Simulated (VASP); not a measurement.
# Ti3Cd (Pm-3m) in VASP: notebook

Runs on Ti3Cd. Level: r2SCAN. Tasks: single point.

Everything below comes from runs of VASP 6.6.1. Logs are shortened: lines on timing, memory, paths and dates and some standing lists are left out, and cuts for length are marked.

### 1 The cell of the first run

It takes space group Pm-3m (No. 221, cubic). The conventional cell has a = 4.176 Å, b = 4.176 Å, c = 4.176 Å, α = 90.00°, β = 90.00°, γ = 90.00°. Within 3.9 Å of Ti (site symmetry 4/mmm) lie 8 Ti at 2.95 Å and 4 Cd at 2.95 Å. Within 3.9 Å of Cd (site symmetry m-3m) lie 12 Ti at 2.95 Å.

### 2 Single point, r2SCAN (18.20 Å³/atom)

POSCAR reads:

```
Ti3Cd
1.0
    4.1756831276      0.0000000000      0.0000000000
    0.0000000000      4.1756831276      0.0000000000
    0.0000000000      0.0000000000      4.1756831276
Ti Cd
3 1
Direct
    0.0000000000      0.5000000000      0.5000000000
    0.5000000000      0.0000000000      0.5000000000
    0.5000000000      0.5000000000      0.0000000000
    0.0000000000      0.0000000000      0.0000000000
```

INCAR.step1 reads:

```
PREC = Accurate ; ENCUT = 520
ISMEAR = 0 ; SIGMA = 0.1
LREAL = False ; LASPH = True
NELM = 100 ; NBANDS = 32
GGA = PE ; ALGO = Normal
EDIFF = 1E-4 ; LWAVE = True
LCHARG = False
```

INCAR.step2 reads:

```
PREC = Accurate ; ENCUT = 520
EDIFF = 1E-6 ; ISMEAR = 0
SIGMA = 0.1 ; LREAL = False
LASPH = True ; NELM = 100
ALGO = Normal ; ISIF = 2
LWAVE = False ; LCHARG = False
METAGGA = R2SCAN ; LMIXTAU = True
NBANDS = 32 ; ISTART = 1
```

KPOINTS reads:

```
regular mesh
0
Gamma
  10 10 10
```

Potentials or basis: VASP PAW PBE potentials, release 64 (Ti_sv, Cd).

Run with:

```bash
> cat potpaw_PBE.64/Ti_sv/POTCAR potpaw_PBE.64/Cd/POTCAR > POTCAR
> cp INCAR.step1 INCAR
> mpirun -np 1 vasp_std > vasp.out
> cp INCAR.step2 INCAR
> mpirun -np 1 vasp_std > vasp.out
```

OUTCAR:

```text
PREC = Accurate
   ENCUT = 520
   EDIFF = 1E-6
   ISMEAR = 0
   LREAL = False
   LASPH = True
   NELM = 100
   ISIF = 2
   METAGGA = R2SCAN
   ISTART = 1

 ion  position               nearest neighbor table
   1  0.000  0.500  0.500-   4 2.95   4 2.95   4 2.95   4 2.95
   2  0.500  0.000  0.500-   4 2.95   4 2.95   4 2.95   4 2.95
   3  0.500  0.500  0.000-   4 2.95   4 2.95   4 2.95   4 2.95
   4  0.000  0.000  0.000-   1 2.95   2 2.95   3 2.95   1 2.95   2 2.95   1 2.95   3 2.95   1 2.95
                             2 2.95   3 2.95   2 2.95   3 2.95

  LATTYP: Found a simple cubic cell.
 ALAT       =     4.1756831276

  Lattice vectors:

 A1 = (   4.1756831276,   0.0000000000,   0.0000000000)
 A2 = (   0.0000000000,   4.1756831276,   0.0000000000)
 A3 = (   0.0000000000,   0.0000000000,   4.1756831276)

Analysis of symmetry for initial positions (statically):
=====================================================================
 Subroutine PRICEL returns:
 Original cell was already a primitive cell.

 Routine SETGRP: Setting up the symmetry group for a
 simple cubic supercell.

 Subroutine GETGRP returns: Found 48 space group operations
 (whereof 48 operations were pure point group operations)
 out of a pool of 48 trial point group operations.

The static configuration has the point symmetry O_h .

Analysis of symmetry for dynamics (positions and initial velocities):
=====================================================================
 Subroutine PRICEL returns:
 Original cell was already a primitive cell.

 Routine SETGRP: Setting up the symmetry group for a
 simple cubic supercell.

 Subroutine GETGRP returns: Found 48 space group operations
 (whereof 48 operations were pure point group operations)
 out of a pool of 48 trial point group operations.

The dynamic configuration has the point symmetry O_h .

 Subroutine INISYM returns: Found 48 space group operations
 (whereof 48 operations are pure point group operations),
 and found     1 'primitive' translations

----------------------------------------------------------------------------------------

                                     Primitive cell

  volume of cell :      72.8086

  direct lattice vectors                    reciprocal lattice vectors
     4.175683128  0.000000000  0.000000000     0.239481773  0.000000000  0.000000000
     0.000000000  4.175683128  0.000000000     0.000000000  0.239481773  0.000000000
     0.000000000  0.000000000  4.175683128     0.000000000  0.000000000  0.239481773
[... 89 lines left out ...]
   LREAL  =      F    real-space projection
   EDIFFG = 0.1E-04   stopping-criterion for IOM
   NSW    =      0    number of steps for IOM
   IBRION =     -1    ionic relax: 0-MD 1-quasi-New 2-CG
   NFREE  =      0    steps in history (QN), initial steepest desc. (CG)
   ISIF   =      2    stress and relaxation
   ISYM   =      2    0-nonsym 1-usesym 2-fastsym
   POTIM  = 0.5000    time-step for ionic-motion
   TEBEG  =    0.0;   TEEND  =   0.0 temperature during run
   PSTRESS=    0.0 pullay stress
   NELECT =      48.0000    total number of electrons
   NUPDOWN=      -1.0000    fix difference up-down
   EMIN   =  10.00;   EMAX   =-10.00  energy-range for DOS
   EFERMI =   0.00;   METHOD = LEGACY
   ISMEAR =     0;   SIGMA  =   0.10  broadening in eV -4-tet -1-fermi 0-gaus
   EFERMI_NEDOS =   21; number of points for ismear=-14 and -15
   IALGO  =     38    algorithm
   IMIX   =      4    mixing-type and parameters
     AMIX     =   0.40;   BMIX     =  1.00
     AMIX_MAG =   1.60;   BMIX_MAG =  1.00
  volume/ion in A,a.u.               =      18.20       122.83
  Fermi-wavevector in a.u.,A,eV,Ry     =   1.424823  2.692526 27.621483  2.030122
  Thomas-Fermi vector in A             =   2.545273
   LORBIT       =      0    0 simple, 1 ext, 2 COOP (PROOUT), +10 PAW based schemes
   METAGGA = R2SCAN    functional components
   LHFCALC =     F    Hartree Fock is set to
   AEXX    =    0.0000 exact exchange contribution
   IVDW    =     0    specifies the selected vdW correction
   LEPSILON=     F    determine dielectric tensor
   LRPA    =     F    only Hartree local field effects (RPA)
 non-spin polarized calculation
 Gauss-broadening in eV      SIGMA  =   0.10
  energy-cutoff  :      520.00
  volume of cell :       72.81
 maximum number of plane-waves:      1988
 NGX is ok and might be reduce to    32
   NGX = 15   NGY = 15   NGZ = 15

 number of electron      47.9999997 magnetization

 Free energy of the ion-electron system (eV)
  ---------------------------------------------------
  ext. energy  EPLUGINS =         0.00000000
  ---------------------------------------------------
  free energy    TOTEN  =       -58.81367409 eV

  energy without entropy =      -58.78941737  energy(sigma->0) =      -58.80154573

 E-fermi :   6.6403     XC(G=0): -12.3864

 val. band max:        6.6381634851   @ k =   0.3000   0.3000   0.2000
 cond. band min:       6.6571537401   @ k =   0.5000   0.4000   0.1000
 fundamental gap:      0.0189902550
 Fermi energy:         6.6403114409

 k-point     1 :       0.0000    0.0000    0.0000
  band No.  band energies     occupation
      1     -52.5167      2.00000
      2     -52.4113      2.00000
      3     -52.4113      2.00000
      4     -27.8685      2.00000
      5     -27.8685      2.00000
      6     -27.8685      2.00000
[... 829 lines left out ...]
     31       9.3172      0.00000
     32       9.3431      0.00000

 [... further k-points ...]

------------------------ aborting loop because EDIFF is reached ----------------------------------------

  FORCE on cell =-STRESS in cart. coord.  units (eV):
  Direction    XX          YY          ZZ          XY          YZ          ZX
  --------------------------------------------------------------------------------------
  -------------------------------------------------------------------------------------
  Total       -1.1694696     -1.1694696     -1.1694696      0.0000000      0.0000000     -0.0000000
  in kB      -25.7345701    -25.7345701    -25.7345701      0.0000000      0.0000000     -0.0000000
  external PRESSURE =     -25.7345701 kB  Pullay stress =       0.0000000 kB

 VOLUME and BASIS-vectors are now :
 -----------------------------------------------------------------------------
  energy-cutoff  :      520.00
  volume of cell :       72.81
      direct lattice vectors                 reciprocal lattice vectors
     4.175683128  0.000000000  0.000000000     0.239481773  0.000000000  0.000000000
     0.000000000  4.175683128  0.000000000     0.000000000  0.239481773  0.000000000
     0.000000000  0.000000000  4.175683128     0.000000000  0.000000000  0.239481773

 POSITION                                       TOTAL-FORCE (eV/Angst)
 -----------------------------------------------------------------------------------
      0.00000      2.08784      2.08784         0.000000      0.000000      0.000000
      2.08784      0.00000      2.08784         0.000000      0.000000      0.000000
      2.08784      2.08784      0.00000         0.000000      0.000000      0.000000
      0.00000      0.00000      0.00000         0.000000      0.000000      0.000000
 -----------------------------------------------------------------------------------
    total drift:                                0.000000     -0.000000     -0.000000

  FREE ENERGIE OF THE ION-ELECTRON SYSTEM (eV)
  ---------------------------------------------------
  free  energy   TOTEN  =       -58.8136740866 eV

  energy  without entropy=      -58.7894173733  energy(sigma->0) =      -58.80154573
```

Wall time 2.5 min (1 thread of Intel Xeon 6975P-C (Granite Rapids), shared host); peak memory 0.26 GiB.

What came out:

```
Free energy            : -58.8137 eV
Pressure               : -2.6 GPa
Band gap on the k mesh : zero (bands 24 and 25 overlap by 0.58 eV)
```

Levels at points of the mesh, in eV from the Fermi level:
```csv
k point,band 22,band 23,band 24,band 25,band 26,band 27
"(0.00, 0.00, 0.00)",-0.71,-0.71,-0.71,1.66,1.66,1.66
"(0.50, 0.00, 0.00)",-0.87,-0.53,0.40,0.64,0.64,1.16
"(0.50, 0.50, 0.00)",-0.94,-0.34,0.00,0.00,0.89,0.89
"(0.50, 0.50, 0.50)",-0.71,-0.71,-0.71,0.45,0.82,0.82
```

Caveat: the PAW data sets were made with another functional, which shifts forces and pressure a little.

### 3 Single point, r2SCAN (18.73 Å³/atom)

This run uses another cell than the first one, of 18.73 Å³/atom.

POSCAR reads:

```
Ti3Cd
1.0
    4.2158363901      0.0000000000      0.0000000000
    0.0000000000      4.2158363901      0.0000000000
    0.0000000000      0.0000000000      4.2158363901
Ti Cd
3 1
Direct
    0.0000000000      0.5000000000      0.5000000000
    0.5000000000      0.0000000000      0.5000000000
    0.5000000000      0.5000000000      0.0000000000
    0.0000000000      0.0000000000      0.0000000000
```

INCAR.step1 reads:

```
SYSTEM = Ti3Cd
PREC = Accurate ; ENCUT = 520
ISMEAR = 0 ; SIGMA = 0.1
LREAL = .FALSE. ; LASPH = .TRUE.
NELM = 100 ; NBANDS = 32
GGA = PE ; ALGO = Normal
EDIFF = 1E-4 ; LWAVE = .TRUE.
LCHARG = .FALSE.
```

INCAR.step2 reads:

```
SYSTEM = Ti3Cd
PREC = Accurate ; ENCUT = 520
EDIFF = 1E-6 ; ISMEAR = 0
SIGMA = 0.1 ; LREAL = .FALSE.
LASPH = .TRUE. ; NELM = 100
ALGO = Normal ; ISIF = 2
LWAVE = .FALSE. ; LCHARG = .TRUE.
METAGGA = R2SCAN ; LMIXTAU = .TRUE.
LELF = .TRUE. ; LVHAR = .TRUE.
NBANDS = 32 ; ISTART = 1
```

KPOINTS reads:

```
Automatic mesh
0
G
  10 10 10
  0 0 0
```

Potentials or basis: VASP PAW PBE potentials, release 64 (Ti_sv, Cd).

Run with:

```bash
> cat potpaw_PBE.64/Ti_sv/POTCAR potpaw_PBE.64/Cd/POTCAR > POTCAR
> cp INCAR.step1 INCAR
> mpirun -np 1 vasp_std > vasp.out
> cp INCAR.step2 INCAR
> mpirun -np 1 vasp_std > vasp.out
```

It took 2.3 min on 1 thread of Intel Xeon 6975P-C (Granite Rapids), shared host; peak memory 0.26 GiB.

The run converged. Its results:

| Quantity | Value |
| --- | --- |
| Free energy | -58.7615 eV |
| Pressure | -5.3 GPa |
| Band gap on the k mesh | zero (bands 24 and 25 overlap by 0.55 eV) |

Levels at points of the mesh, in eV from the Fermi level:
| k point | band 21 | band 22 | band 23 | band 24 | band 25 | band 26 | band 27 | band 28 |
| --- | --- | --- | --- | --- | --- | --- | --- | --- |
| (0.00, 0.00, 0.00) | -0.70 | -0.69 | -0.69 | -0.69 | 1.59 | 1.59 | 1.59 | 1.98 |
| (0.50, 0.00, 0.00) | -0.84 | -0.84 | -0.50 | 0.38 | 0.61 | 0.61 | 1.13 | 1.56 |
| (0.50, 0.50, 0.00) | -1.51 | -0.89 | -0.33 | 0.01 | 0.01 | 0.85 | 0.85 | 1.68 |
| (0.50, 0.50, 0.50) | -1.44 | -0.71 | -0.71 | -0.71 | 0.39 | 0.80 | 0.80 | 0.80 |

Caveat: the cell stands under tension; the PAW data sets were made with another functional, which shifts forces and pressure a little.
